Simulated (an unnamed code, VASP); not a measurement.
# Cross-check of GeSe between VASP and the unnamed code

Aim: how closely do two programs agree when they are given the same cell, functional and k mesh? The structure shown is the start of the unnamed-code relaxation below; VASP solves that cell, so the two are compared at the walk's first step.

Main program and level: unnamed code; plane waves, with VASP 6.6.1 beside it; PBEsol with D3(BJ).

**1. The starting structure**

Symmetry: Pnma, No. 62, orthorhombic system. The conventional cell has a = 10.433 Å, b = 3.797 Å, c = 4.119 Å, α = 90.00°, β = 90.00°, γ = 90.00°. Nearest to Ge lie 6 Se at 2.54 to 3.15 Å and 2 Ge at 3.18 Å. Nearest to Se lie 6 Ge at 2.54 to 3.15 Å. Farther neighbours and most contacts between anions are not listed.

**2. The unnamed code: relaxation, PBEsol with D3(BJ)**

The unnamed code runs on its PAW soft_1 files.

The two programs are compared at the cell with which this relaxation starts, whose forces are those of its first step.

Input file input.yaml:

```yaml
crystal:
  lattice:
    - [10.4333581436, 0.0, 0.0]
    - [0.0, 3.7970286951, 0.0]
    - [0.0, 0.0, 4.1186715557]
  atoms:
    - { symbol: Ge, position: [0.1158467855, 0.75, 0.9017633108] }
    - { symbol: Ge, position: [0.6158467855, 0.75, 0.5982366892] }
    - { symbol: Ge, position: [0.3841532145, 0.25, 0.4017633108] }
    - { symbol: Ge, position: [0.8841532145, 0.25, 0.0982366892] }
    - { symbol: Se, position: [0.8569704615, 0.75, 0.5079910388] }
    - { symbol: Se, position: [0.3569704615, 0.75, -0.0079910388] }
    - { symbol: Se, position: [0.6430295385, 0.25, 1.0079910388] }
    - { symbol: Se, position: [0.1430295385, 0.25, 0.4920089612] }
kpoints:
  mp_grid: { grid: [4, 8, 8] }
hamiltonian:
  xc: pbesol
  dispersion: d3bj
  pseudopotentials: { kind: paw, paw: { folder: soft_1 }, xc_functional: pbe }
scf:
  occupations: { method: gaussian, width: 0.01 }
output:
  forces: true
  stress: true
  eigenvalues: true
relax:
  adjacent_minimum: "off"
  f_tol: 0.001
  max_steps: 60
  cell: { stress_tol: 0.01, fix: [volume] }
```

Launch:

```sh
dft run input.yaml --threads 4 --pin off --max-ram 16384MiB --backend cpu --events-out ev --progress --plain --runs-dir out
```

Numbers of over 12 decimals in the logs are rounded to 6 here.

What it wrote:

```text
Engine: dft, x86_64-unknown-linux-gnu
Pseudopotentials: kind: paw
Pseudopotential: Ge, paw, valence charge 14, recommended cutoff 420 eV (normal), soft_1/Ge.paw
Pseudopotential: Se, paw, valence charge 16, recommended cutoff 420 eV (normal), soft_1/Se.paw
Functional definition: PBEsol
  exchange = pbesol_x
  correlation = pbesol_c
Crystal: 8 atoms, lattice volume = 163.164 Å³
Basis set: ecut = 420 eV, 3211 PW (Γ), exchange–correlation on 144×54×60 points (8 copies of the dense FFT grid, shifted against one another)
Bands: 72, of which v1, the nominal top of the filled ones, is band 60 counted from 1 (59 counted from 0)
Symmetry: 8 space group operations
Space group: Pnma (ITA 62), of the structure as read, at distance tolerance 5.5e-5 Å
k-points: 75 of 256
Non-local potential: Ge, projectors of the file, l = 0: 2, l = 1: 2, l = 2: 3, l = 3: 1
Non-local potential: Se, projectors of the file, l = 0: 2, l = 1: 2, l = 2: 3, l = 3: 1
PAW form: soft (Blöchl's): semilocal exchange-correlation on the pseudo side does not see the compensation charge
PAW frozen core: Ge, regenerated for the run's functional, and the local potential with it (the file was generated under x = pbe(κ = 0.804, μ = 0.219515), c = pbe(β = 0.066725))
PAW frozen core: Se, regenerated for the run's functional, and the local potential with it (the file was generated under x = pbe(κ = 0.804, μ = 0.219515), c = pbe(β = 0.066725))
PAW one-centre angular grid: Ge, 590 points (default); XC on 64 Gauss nodes
PAW one-centre angular grid: Se, 590 points (default); XC on 64 Gauss nodes
Initial density: superposition of atomic densities (chi_scale 0.1, normalization cell, long waves kept (reshape's long-wave potential 0.02 eV rms))
Initial wavefunctions: pseudopotential atomic-orbital guess
Functional: x = pbesol(κ = 0.804, μ = 0.123457), c = pbesol(β = 0.046)
SCF iter   1: F=—  HF=-38716.391958 eV  |F-HF|=—  |Δ(HF+E_count)|=         —  Δρ=3.85e-2  dr2=3.52e0  ethr=3.10e-3  ⟨swp⟩=6.1  Hψ=17732  notcnv=0
preconditioner: auto → Resta (q_TF=auto, 2.592 Å⁻¹)  ε∞=4.7  [insulator: Δε(μ)=0.062 eV  Ē_g=9.540 eV  σ=0.010 eV  W_gap=0.81  n_scr=56 (ndim 8)  ℏωp=18.4 eV  f_vac=0.000  D(μ)=1.74/eV (n_scr^D=4)  ε∞_Penn≈4.7]
SCF iter   2: F=—  HF=-38715.467412 eV  |F-HF|=—  |Δ(HF+E_count)|=   9.25e-1  Δρ=1.76e-2  dr2=4.78e-1  ethr=2.93e-3  ⟨swp⟩=2.7  Hψ=8105  notcnv=0  defer=449
SCF iter   3: F=—  HF=-38715.296559 eV  |F-HF|=—  |Δ(HF+E_count)|=   1.71e-1  Δρ=6.59e-3  dr2=5.53e-2  ethr=3.98e-4  ⟨swp⟩=2.6  Hψ=9064  notcnv=0  defer=449
SCF iter   4: F=—  HF=-38715.281379 eV  |F-HF|=—  |Δ(HF+E_count)|=   1.52e-2  Δρ=2.15e-3  dr2=6.85e-3  ethr=4.61e-5  ⟨swp⟩=3.0  Hψ=8797  notcnv=0  defer=449
SCF iter   5: F=—  HF=-38715.281997 eV  |F-HF|=—  |Δ(HF+E_count)|=   6.19e-4  Δρ=4.76e-4  dr2=4.78e-4  ethr=5.71e-6  ⟨swp⟩=2.0  Hψ=8402  notcnv=0  defer=449
SCF iter   6: F=—  HF=-38715.281876 eV  |F-HF|=—  |Δ(HF+E_count)|=   1.21e-4  Δρ=2.35e-4  dr2=7.18e-5  ethr=3.98e-7  ⟨swp⟩=2.0  Hψ=9480  notcnv=0  defer=449
SCF iter   7: F=—  HF=-38715.281849 eV  |F-HF|=—  |Δ(HF+E_count)|=   2.72e-5  Δρ=5.13e-5  dr2=4.51e-6  ethr=5.98e-8  ⟨swp⟩=2.0  Hψ=9883  notcnv=0  defer=449
SCF iter   8: F=—  HF=-38715.281852 eV  |F-HF|=—  |Δ(HF+E_count)|=   2.39e-6  Δρ=9.01e-6  dr2=1.42e-7  ethr=3.76e-9  ⟨swp⟩=2.0  Hψ=6262  notcnv=0  defer=449
SCF iter   9: F=-38715.281852 eV  HF=-38715.281852 eV  |F-HF|=1.22e-9  |Δ(HF+E_count)|=   6.31e-8  Δρ=1.62e-6  dr2=3.38e-9  ethr=8.33e-11  ⟨swp⟩=9.9  Hψ=22794  notcnv=0
SCF 1 converged in 9 iterations: F = -38715.281852 eV  dr2 = 3.38e-9
  greatest PAW one-centre occupation: 1.000 electrons in one spin orbital (limit 2), on the Se atom at site 6 (counted from 0), in its partial waves of l = 2
relax step   1: F+E_penalty+E_count = -38715.28185159 eV  Δ(F+E_penalty+E_count) = +0.000e0 eV  max|allowed force component| = 1.003e-1 eV/Å  Δτ_max = 0.0000 Å  P = +1.400 GPa  Ω = 163.164 Å³  fix = [volume]  reactions: volume +1.400 GPa  (9 SCF iters, dr2 threshold 1.00e-7 eV, accepted)
Basis set: ecut = 420 eV, 3203 PW (Γ), exchange–correlation on 144×54×60 points (8 copies of the dense FFT grid, shifted against one another)
Initial density: handed on by an earlier stage of this run
Initial wavefunctions: those handed on with the density
iter 1 solved again at ethr=5.97e-6 eV; its pass at ethr=3.10e-3 eV (dr2=7.16e-3 eV) is discarded
[...]
preconditioner: auto → Resta (q_TF=auto, 2.592 Å⁻¹)  ε∞=2.9  [insulator: Δε(μ)=0.082 eV  Ē_g=18.947 eV  σ=0.010 eV  W_gap=1.00  n_scr=56 (ndim 8)  ℏωp=26.0 eV  f_vac=0.000  D(μ)=0.00/eV (n_scr^D=0)  ε∞_Penn≈2.9]
[...]
Initial wavefunctions: pseudopotential atomic-orbital guess (no wavefunctions were taken with the density)
[...]
preconditioner: auto → Resta (q_TF=auto, 2.592 Å⁻¹)  ε∞=2.9  [insulator: Δε(μ)=0.034 eV  Ē_g=18.965 eV  σ=0.010 eV  W_gap=0.98  n_scr=56 (ndim 8)  ℏωp=26.0 eV  f_vac=0.000  D(μ)=0.09/eV (n_scr^D=0)  ε∞_Penn≈2.9]
[...]
SCF iter   4: F=—  HF=-38715.287612 eV  |F-HF|=—  |Δ(HF+E_count)|=  4.58e-10  Δρ=1.32e-7  dr2=1.60e-11  ethr=1.00e-12  ⟨swp⟩=2.1  Hψ=7869  notcnv=0
iter 5 did not close the SCF: its close was put off for the readings that it lacked (scf_convergence_deferred on its scf_iter line)
SCF iter   5: F=-38715.287612 eV  HF=-38715.287612 eV  |F-HF|=2.91e-11  |Δ(HF+E_count)|=    0.00e0  Δρ=5.34e-8  dr2=2.26e-12  ethr=1.00e-12  ⟨swp⟩=1.0  Hψ=5400  notcnv=0
iter 6 did not close the SCF: its close was put off for the readings that it lacked (scf_convergence_deferred on its scf_iter line)
SCF iter   6: F=-38715.287612 eV  HF=-38715.287612 eV  |F-HF|=7.28e-12  |Δ(HF+E_count)|=  7.28e-12  Δρ=8.68e-9  dr2=1.37e-13  ethr=1.00e-12  ⟨swp⟩=1.0  Hψ=5400  notcnv=0
iter 7 did not close the SCF: its close was put off for the readings that it lacked (scf_convergence_deferred on its scf_iter line)
SCF iter   7: F=-38715.287612 eV  HF=-38715.287612 eV  |F-HF|=7.28e-12  |Δ(HF+E_count)|=  7.28e-12  Δρ=2.46e-9  dr2=8.07e-15  ethr=1.00e-12  ⟨swp⟩=1.0  Hψ=5400  notcnv=0
iter 8 did not close the SCF: its close was put off for the readings that it lacked (scf_convergence_deferred on its scf_iter line)
SCF iter   8: F=-38715.287612 eV  HF=-38715.287612 eV  |F-HF|=7.28e-12  |Δ(HF+E_count)|=  7.28e-12  Δρ=8.88e-10  dr2=1.09e-15  ethr=1.00e-12  ⟨swp⟩=1.0  Hψ=5400  notcnv=0
SCF iter   9: F=-38715.287612 eV  HF=-38715.287612 eV  |F-HF|=7.28e-12  |Δ(HF+E_count)|=  7.28e-12  Δρ=2.02e-10  dr2=5.17e-17  ethr=1.00e-12  ⟨swp⟩=2.0  Hψ=15461  notcnv=0
SCF 8 converged in 9 iterations: F = -38715.287612 eV  dr2 = 5.17e-17
relax step   8: F+E_penalty+E_count = -38715.28761207 eV  Δ(F+E_penalty+E_count) = -7.493e-6 eV  max|allowed force component| = 4.839e-4 eV/Å  Δτ_max = 0.0000 Å  P = +0.859 GPa  Ω = 163.164 Å³  fix = [volume]  reactions: volume +0.859 GPa  stress off target by 7.63e-3 GPa on what of the cell is left free  SCF on the basis re-selected at this cell (its energy is not comparable with the rows above)  (9 SCF iters)
basis re-selected at this cell: Δ(F+E_penalty+E_count) = -7.493e-6 eV, ΔP = -0.001 GPa vs the last step (what re-selecting the basis moved, of the pressure what is left beyond the Pulay correction that the steps carried, after the strain that the cell walked since its last selection, with what the two solves' SCF thresholds leave and, on support functions, any second-order correction that the steps lacked; it is no m [...]
SCF converged after 9 iterations
Free energy (F): -38715.287612 eV
Harris-Foulkes:  -38715.287612 eV  (|F-HF|=7.28e-12)
Internal energy: -38715.287608 eV  (E = F + TS)
E sigma→0 (E₀):  -38715.287610 eV
Entropy (-TS):   -0.000005 eV (-0.001 meV/atom)
Fermi energy:    10.240540 eV
--- Per-component energies (eV) ---
  E_band       = -1934.487020
  E_kinetic    = 814.841039
  E_local      = -17651.516490  (includes V_loc(G=0)·N_el)
  E_nonlocal   = -551.538480
  E_hartree    = 8981.711893
  E_xc         = -628.054804
  E_vxc        = -627.931327  (∫ρ·V_xc dr)
  E_paw        = -16211.423576  (= ΣΔE_a)
  E_vpaw       = -1881.764039  (= ΣTr[D̂ρ^β])
  E_aug_tail   = -0.001508  (compensation charges beyond the density's cutoff)
  E_ewald      = -13474.337243
  E_disp       = -2.673995  (pairwise vdW)
  E_core_change = 7.705558  (= ΣΔE_core)
  E_smearing   = -0.000005  (= −TS)
  E_closure    = -0.000000  (closes the sum)
  Σ components = -38715.287612   (vs F -38715.287612, Δ=0.00e0)
--- Forces (eV/Å), atoms counted from 1 ---
  atom   1  Ge    -0.00032826    -0.00000000    -0.00002687
  atom   2  Ge    -0.00032826     0.00000000     0.00002687
  atom   3  Ge     0.00032826    -0.00000000    -0.00002687
  atom   4  Ge     0.00032826     0.00000000     0.00002687
  atom   5  Se     0.00048394    -0.00000000    -0.00024846
  atom   6  Se     0.00048394     0.00000000     0.00024846
  atom   7  Se    -0.00048394    -0.00000000    -0.00024846
  atom   8  Se    -0.00048394     0.00000000     0.00024846
  max |Σ_I F_I| component: 8.67e-19 eV/Å
--- Stress (GPa, compression-positive) ---
        0.866635      -0.000000      -0.000000
       -0.000000       0.854242      -0.000000
       -0.000000      -0.000000       0.856149
  P = ⅓ Tr σ = 0.8590 GPa (8.590 kbar)
--- Band table (eV; the first three rows and the last of 75) ---
  k-point 0: bands = [... 56 lower, 8.5043, 8.7000, 9.1316, 9.6439, 10.2573, 12.8804, 12.9290, 12.9332, ... 8 higher]
  k-point 1: bands = [... 56 lower, 8.5431, 8.9241, 9.0595, 9.6792, 10.2601, 12.5101, 12.9481, 13.0637, ... 8 higher]
  k-point 2: bands = [... 56 lower, 8.5936, 8.8575, 9.6094, 9.7951, 10.5746, 11.5594, 12.0056, 12.1605, ... 8 higher]
  k-point 74: bands = [... 56 lower, 8.3524, 8.3524, 8.3524, 8.3524, 12.3137, 12.3137, 12.3137, 12.3137, ... 8 higher]
--- Relaxed structure (7 steps of the walk, 7 accepted, 1 SCFs on fresh bases) ---
  F+E_penalty+E_count = -38715.28761207 eV   max|allowed force component| = 4.839e-4 eV/Å   (the final SCF, on the basis selected at the relaxed cell)
  cell:  # Å, volume = 163.1643 Å³
    - [10.437436, 0, 0]
    - [0, 3.810333, 0]
    - [0, 0, 4.102687]
  atoms:
    - { symbol: Ge, position: [0.114725, 0.750000, 0.905320] }
    - { symbol: Ge, position: [0.614725, 0.750000, 0.594680] }
    - { symbol: Ge, position: [0.385275, 0.25, 0.405320] }
    - { symbol: Ge, position: [0.885275, 0.25, 0.094680] }
    - { symbol: Se, position: [0.857278, 0.750000, 0.508882] }
    - { symbol: Se, position: [0.357278, 0.750000, -0.00888245] }
    - { symbol: Se, position: [0.642722, 0.25, 1.008882] }
    - { symbol: Se, position: [0.142722, 0.25, 0.491118] }
```

It took 85 s on 4 threads of Intel Xeon Platinum 8488C (Sapphire Rapids), shared host; peak memory 1.1 GiB.

In the SCF lines HF is the Harris–Foulkes energy and dr2 the Hartree energy of the density residual, in eV; the loop may stop once dr2 is under the threshold and the program's other checks hold. Hψ counts applications of the Hamiltonian.

(Part 1 of 2 ends here.)

[Lines on the potential files, build, host, timing and source positions are cut from VASP's logs without a mark.]

[Logs are printed without paths, hosts, clocks, repeated set-up lines and the standing remarks that a program may print on its own settings, such as how far it seeks lower states.]

[Hosts, paths, dates, database ids (printed as entryN), source tags and the programs' standing remarks are cut or masked in the printed files.]

[VASP runs that did not converge can be left out without a line of their own.]
